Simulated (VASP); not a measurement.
# Cs2AgSbCl6 (Fm-3m) in VASP: single point with r2SCAN

Aim: the single point of Cs2AgSbCl6 with r2SCAN.

Program: VASP 6.6.1. These are calculated values, not measurements. Logs are shortened: lines on timing, memory, paths and dates and some standing lists are left out, and cuts for length are marked.

## 1. The cell of the first run

The structure is cubic, space group Fm-3m (No. 225). The conventional cell has a = 10.664 Å, b = 10.664 Å, c = 10.664 Å, α = 90.00°, β = 90.00°, γ = 90.00°. Within 5.0 Å of Cs (site symmetry -43m) lie 12 Cl at 3.77 Å and 4 Ag at 4.62 Å and 4 Sb at 4.62 Å. Within 3.6 Å of Ag (site symmetry m-3m) lie 6 Cl at 2.71 Å. Within 3.5 Å of Sb (site symmetry m-3m) lie 6 Cl at 2.63 Å. Within 3.5 Å of Cl (site symmetry 4mm) lie 1 Sb at 2.63 Å and 1 Ag at 2.71 Å.

## 2. Single point, r2SCAN

File POSCAR:

```
Cs2AgSbCl6
1.0
    0.0000000000      5.3320000000      5.3320000000
    5.3320000000      0.0000000000      5.3320000000
    5.3320000000      5.3320000000      0.0000000000
Cs Ag Sb Cl
2 1 1 6
Direct
    0.2500000000      0.2500000000      0.2500000000
    0.7500000000      0.7500000000      0.7500000000
    0.5000000000      0.5000000000      0.5000000000
    0.0000000000      0.0000000000      0.0000000000
    0.7537300000      0.2462700000      0.2462700000
    0.2462700000      0.2462700000      0.7537300000
    0.7537300000      0.7537300000      0.2462700000
    0.2462700000      0.7537300000      0.2462700000
    0.7537300000      0.2462700000      0.7537300000
    0.2462700000      0.7537300000      0.7537300000
```

File INCAR.step1:

```
ALGO     = Normal         # electronic algorithm
EDIFF    = 1E-5           # SCF threshold, eV
ENCUT    = 550            # plane-wave cutoff, eV
GGA      = PE             # functional
GGA_COMPAT= False        
ISMEAR   = 0              # smearing method
LASPH    = True           # aspherical terms in the spheres
LCHARG   = False          # write CHGCAR
LREAL    = False          # projectors in reciprocal space
LWAVE    = True           # write WAVECAR
NBANDS   = 49             # bands
NELM     = 120            # most SCF steps
PREC     = Accurate       # precision mode
SIGMA    = 0.01           # smearing width, eV
```

File INCAR.step2:

```
ALGO     = Normal         # electronic algorithm
EDIFF    = 1E-6           # SCF threshold, eV
ENCUT    = 550            # plane-wave cutoff, eV
GGA_COMPAT= False        
ISIF     = 2              # what is computed and relaxed
ISMEAR   = 0              # smearing method
ISTART   = 1            
LASPH    = True           # aspherical terms in the spheres
LCHARG   = True           # write CHGCAR
LELF     = True           # ELF
LMIXTAU  = True         
LREAL    = False          # projectors in reciprocal space
LVHAR    = True         
LWAVE    = False          # write WAVECAR
METAGGA  = R2SCAN         # meta-GGA
NBANDS   = 49             # bands
NELM     = 120            # most SCF steps
PREC     = Accurate       # precision mode
SIGMA    = 0.01           # smearing width, eV
```

File KPOINTS:

```
k-points
0
Gamma
  4 4 4
```

Potentials or basis: VASP PAW PBE potentials, release 64 (Cs_sv, Ag, Sb, Cl).

Launch:

```
$ cat potpaw_PBE.64/Cs_sv/POTCAR potpaw_PBE.64/Ag/POTCAR potpaw_PBE.64/Sb/POTCAR potpaw_PBE.64/Cl/POTCAR > POTCAR
$ cp INCAR.step1 INCAR
$ mpirun -np 1 vasp_std > vasp.out
$ cp INCAR.step2 INCAR
$ mpirun -np 1 vasp_std > vasp.out
```

OUTCAR:

```text
EDIFF = 1E-6
   ENCUT = 550
   ISIF = 2
   ISMEAR = 0
   ISTART = 1
   LASPH = True
   LREAL = False
   METAGGA = R2SCAN
   NELM = 120
   PREC = Accurate

 ion  position               nearest neighbor table
   1  0.250  0.250  0.250-
   2  0.750  0.750  0.750-
   3  0.500  0.500  0.500-   5 2.71   6 2.71   7 2.71   8 2.71   9 2.71  10 2.71
   4  0.000  0.000  0.000-   5 2.63   6 2.63   7 2.63   8 2.63   9 2.63  10 2.63
   5  0.754  0.246  0.246-   4 2.63   3 2.71
   6  0.246  0.246  0.754-   4 2.63   3 2.71
   7  0.754  0.754  0.246-   4 2.63   3 2.71
   8  0.246  0.754  0.246-   4 2.63   3 2.71
   9  0.754  0.246  0.754-   4 2.63   3 2.71
  10  0.246  0.754  0.754-   4 2.63   3 2.71

  LATTYP: Found a face centered cubic cell.
 ALAT       =    10.6640000000

  Lattice vectors:

 A1 = (   0.0000000000,   5.3320000000,   5.3320000000)
 A2 = (   5.3320000000,   0.0000000000,   5.3320000000)
 A3 = (   5.3320000000,   5.3320000000,   0.0000000000)

Analysis of symmetry for initial positions (statically):
=====================================================================
 Subroutine PRICEL returns:
 Original cell was already a primitive cell.

 Routine SETGRP: Setting up the symmetry group for a
 face centered cubic supercell.

 Subroutine GETGRP returns: Found 48 space group operations
 (whereof 48 operations were pure point group operations)
 out of a pool of 48 trial point group operations.

The static configuration has the point symmetry O_h .

Analysis of symmetry for dynamics (positions and initial velocities):
=====================================================================
 Subroutine PRICEL returns:
 Original cell was already a primitive cell.

 Routine SETGRP: Setting up the symmetry group for a
 face centered cubic supercell.

 Subroutine GETGRP returns: Found 48 space group operations
 (whereof 48 operations were pure point group operations)
 out of a pool of 48 trial point group operations.

The dynamic configuration has the point symmetry O_h .

 Subroutine INISYM returns: Found 48 space group operations
 (whereof 48 operations are pure point group operations),
 and found     1 'primitive' translations

----------------------------------------------------------------------------------------

                                     Primitive cell

  volume of cell :     303.1799

  direct lattice vectors                    reciprocal lattice vectors
     0.000000000  5.332000000  5.332000000    -0.093773443  0.093773443  0.093773443
     5.332000000  0.000000000  5.332000000     0.093773443 -0.093773443  0.093773443
     5.332000000  5.332000000  0.000000000     0.093773443  0.093773443 -0.093773443

  length of vectors
     7.540586715  7.540586715  7.540586715     0.162420368  0.162420368  0.162420368

  position of ions in fractional coordinates (direct lattice)
     0.250000000  0.250000000  0.250000000
     0.750000000  0.750000000  0.750000000
     0.500000000  0.500000000  0.500000000
     0.000000000  0.000000000  0.000000000
     0.753730000  0.246270000  0.246270000
     0.246270000  0.246270000  0.753730000
     0.753730000  0.753730000  0.246270000
     0.246270000  0.753730000  0.246270000
     0.753730000  0.246270000  0.753730000
     0.246270000  0.753730000  0.753730000

  ion indices of the primitive-cell ions
   primitive index   ion index
                 1           1
                 2           2
                 3           3
                 4           4
                 5           5
                 6           6
                 7           7
                 8           8
                 9           9
                10          10

----------------------------------------------------------------------------------------

 KPOINTS: k-points

Automatic generation of k-mesh.
 Grid dimensions read from file:
 generate k-points for:    4    4    4

 Generating k-lattice:

  Cartesian coordinates                     Fractional coordinates (reciprocal lattice)
    -0.023443361  0.023443361  0.023443361     0.250000000  0.000000000  0.000000000
     0.023443361 -0.023443361  0.023443361     0.000000000  0.250000000  0.000000000
     0.023443361  0.023443361 -0.023443361     0.000000000  0.000000000  0.250000000

  Length of vectors
     0.040605092  0.040605092  0.040605092

  Shift w.r.t. Gamma in fractional coordinates (k-lattice)
     0.000000000  0.000000000  0.000000000

 Subroutine IBZKPT returns following result:
 ===========================================

 Found      8 irreducible k-points:

 Following reciprocal coordinates:
            Coordinates               Weight
  0.000000  0.000000  0.000000      1.000000
  0.250000  0.000000  0.000000      8.000000
  0.500000  0.000000  0.000000      4.000000
  0.250000  0.250000  0.000000      6.000000
  0.500000  0.250000  0.000000     24.000000
 -0.250000  0.250000  0.000000     12.000000
  0.500000  0.500000  0.000000      3.000000
 -0.250000  0.500000  0.250000      6.000000
   k-points           NKPTS =      8   k-points in BZ     NKDIM =      8   number of bands    NBANDS=     49
   number of dos      NEDOS =    301   number of ions     NIONS =     10
   total plane-waves  NPLWV = 216000
   dimension x,y,z NGX =    60 NGY =   60 NGZ =   60
   dimension x,y,z NGXF=   120 NGYF=  120 NGZF=  120
   ions per type =               2   1   1   6
   NGX,Y,Z   is equivalent  to a cutoff of  13.23, 13.23, 13.23 a.u.
   NGXF,Y,Z  is equivalent  to a cutoff of  26.46, 26.46, 26.46 a.u.
 SYSTEM =  unknown system
   PREC   = accura    normal or accurate (medium, high low for compatibility)
   ISTART =      1    job   : 0-new  1-cont  2-samecut
   ICHARG =      0    charge: 1-file 2-atom 10-const
   ISPIN  =      1    spin polarized calculation?
   LNONCOLLINEAR =      F non collinear calculations
   LSORBIT =      F    spin-orbit coupling
   LASPH  =      T    aspherical Exc in radial PAW
   ENCUT  =  550.0 eV  40.42 Ry    6.36 a.u.  14.42 14.42 14.42*2*pi/ulx,y,z
   NELM   =    120;   NELMIN=  2; NELMDL=  0     # of ELM steps
   EDIFF  = 0.1E-05   stopping-criterion for ELM
   LREAL  =      F    real-space projection
   EDIFFG = 0.1E-04   stopping-criterion for IOM
   NSW    =      0    number of steps for IOM
   IBRION =     -1    ionic relax: 0-MD 1-quasi-New 2-CG
   NFREE  =      0    steps in history (QN), initial steepest desc. (CG)
   ISIF   =      2    stress and relaxation
   ISYM   =      2    0-nonsym 1-usesym 2-fastsym
   POTIM  = 0.5000    time-step for ionic-motion
   TEBEG  =    0.0;   TEEND  =   0.0 temperature during run
   PSTRESS=    0.0 pullay stress
   NELECT =      76.0000    total number of electrons
   NUPDOWN=      -1.0000    fix difference up-down
   EMIN   =  10.00;   EMAX   =-10.00  energy-range for DOS
   EFERMI =   0.00;   METHOD = LEGACY
   ISMEAR =     0;   SIGMA  =   0.01  broadening in eV -4-tet -1-fermi 0-gaus
   EFERMI_NEDOS =   21; number of points for ismear=-14 and -15
   IALGO  =     38    algorithm
   IMIX   =      4    mixing-type and parameters
     AMIX     =   0.40;   BMIX     =  1.00
     AMIX_MAG =   1.60;   BMIX_MAG =  1.00
  volume/ion in A,a.u.               =      30.32       204.60
  Fermi-wavevector in a.u.,A,eV,Ry     =   1.032237  1.950644 14.497174  1.065512
  Thomas-Fermi vector in A             =   2.166424
   LORBIT       =      0    0 simple, 1 ext, 2 COOP (PROOUT), +10 PAW based schemes
   METAGGA = R2SCAN    functional components
   LHFCALC =     F    Hartree Fock is set to
   AEXX    =    0.0000 exact exchange contribution
   IVDW    =     0    specifies the selected vdW correction
   LEPSILON=     F    determine dielectric tensor
   LRPA    =     F    only Hartree local field effects (RPA)
 non-spin polarized calculation
 Gauss-broadening in eV      SIGMA  =   0.01
  energy-cutoff  :      550.00
  volume of cell :      303.18
 maximum number of plane-waves:      8904
 NGX is ok and might be reduce to    60
   NGX = 29   NGY = 29   NGZ = 29

 number of electron      76.0000003 magnetization

 Free energy of the ion-electron system (eV)
  ---------------------------------------------------
  ext. energy  EPLUGINS =         0.00000000
  ---------------------------------------------------
  free energy    TOTEN  =      -148.45126872 eV

  energy without entropy =     -148.45126872  energy(sigma->0) =     -148.45126872

 E-fermi :   2.1485     XC(G=0):  -8.8082

 val. band max:        2.0647833297   @ k =   0.5000   0.5000   0.0000
 cond. band min:       3.6836724405   @ k =   0.5000   0.0000   0.0000
 fundamental gap:      1.6188891108
 Fermi energy:         2.1485214170

 k-point     1 :       0.0000    0.0000    0.0000
  band No.  band energies     occupation
      1     -19.5303      2.00000
      2     -19.5150      2.00000
      3     -14.2482      2.00000
      4     -13.6308      2.00000
      5     -13.6308      2.00000
      6     -13.6308      2.00000
[... 41 lines left out ...]
     48       7.8901      0.00000
     49       8.2081      0.00000

 k-point     2 :       0.2500    0.0000    0.0000
  band No.  band energies     occupation
      1     -19.5275      2.00000
      2     -19.5167      2.00000
      3     -14.2061      2.00000
      4     -13.7000      2.00000
      5     -13.6153      2.00000
      6     -13.6153      2.00000
[... 41 lines left out ...]
     48       8.2267      0.00000
     49       8.4440      0.00000

 k-point     3 :       0.5000    0.0000    0.0000
  band No.  band energies     occupation
      1     -19.5216      2.00000
      2     -19.5216      2.00000
      3     -14.1492      2.00000
      4     -13.7835      2.00000
      5     -13.5960      2.00000
      6     -13.5960      2.00000
[... 249 lines left out ...]
     48       8.8593      0.00000
     49       9.3652      0.00000

 k-point     8 :      -0.2500    0.5000    0.2500
  band No.  band energies     occupation
      1     -19.5212      2.00000
      2     -19.5212      2.00000
      3     -14.1334      2.00000
      4     -13.7165      2.00000
      5     -13.6374      2.00000
      6     -13.6374      2.00000
[... 41 lines left out ...]
     48       8.8918      0.00000
     49       8.9115      0.00000

------------------------ aborting loop because EDIFF is reached ----------------------------------------

  FORCE on cell =-STRESS in cart. coord.  units (eV):
  Direction    XX          YY          ZZ          XY          YZ          ZX
  --------------------------------------------------------------------------------------
  -------------------------------------------------------------------------------------
  Total        1.0257937      1.0257937      1.0257937     -0.0000000      0.0000000     -0.0000000
  in kB        5.4208849      5.4208849      5.4208849     -0.0000000      0.0000000     -0.0000000
  external PRESSURE =       5.4208849 kB  Pullay stress =       0.0000000 kB

 VOLUME and BASIS-vectors are now :
 -----------------------------------------------------------------------------
  energy-cutoff  :      550.00
  volume of cell :      303.18
      direct lattice vectors                 reciprocal lattice vectors
     0.000000000  5.332000000  5.332000000    -0.093773443  0.093773443  0.093773443
     5.332000000  0.000000000  5.332000000     0.093773443 -0.093773443  0.093773443
     5.332000000  5.332000000  0.000000000     0.093773443  0.093773443 -0.093773443

 POSITION                                       TOTAL-FORCE (eV/Angst)
 -----------------------------------------------------------------------------------
      2.66600      2.66600      2.66600        -0.000000     -0.000000     -0.000000
      7.99800      7.99800      7.99800         0.000000     -0.000000      0.000000
      5.33200      5.33200      5.33200         0.000000     -0.000000     -0.000000
      0.00000      0.00000      0.00000         0.000000     -0.000000      0.000000
      2.62622      5.33200      5.33200         0.189652     -0.000000      0.000000
      5.33200      5.33200      2.62622         0.000000     -0.000000      0.189652
      5.33200      5.33200      8.03778         0.000000     -0.000000     -0.189652
      5.33200      2.62622      5.33200         0.000000      0.189652      0.000000
      5.33200      8.03778      5.33200         0.000000     -0.189652      0.000000
      8.03778      5.33200      5.33200        -0.189652     -0.000000      0.000000
 -----------------------------------------------------------------------------------
    total drift:                                0.000000      0.000000      0.000000

  FREE ENERGIE OF THE ION-ELECTRON SYSTEM (eV)
  ---------------------------------------------------
  free  energy   TOTEN  =      -148.4512687214 eV

  energy  without entropy=     -148.4512687214  energy(sigma->0) =     -148.45126872
```

Run time: 9.4 min. Hardware: 1 thread of Intel Xeon Platinum 8259CL at 2.50GHz (Skylake/Cascade Lake), shared host; peak memory 0.62 GiB.

What came out:

- Free energy: -148.4513 eV
- Pressure: 0.5 GPa
- Largest force: 0.190 eV/Å
- Band gap on the k mesh: 1.62 eV (least direct gap 2.75 eV)

Forces in eV/Å, atoms in the order of the input:
```
Cs   0.000  0.000  0.000
Cs   0.000  0.000  0.000
Ag   0.000  0.000  0.000
Sb   0.000  0.000  0.000
Cl   0.190  0.000  0.000
Cl   0.000  0.000  0.190
Cl   0.000  0.000 -0.190
Cl   0.000  0.190  0.000
Cl   0.000 -0.190  0.000
Cl  -0.190  0.000  0.000
```

Caveat: the PAW data sets were made with another functional, which shifts forces and pressure a little; spin-orbit coupling is left out, which moves the levels of the heavy elements. r2SCAN opens gaps a little over a GGA but as a rule still falls short of measured ones.
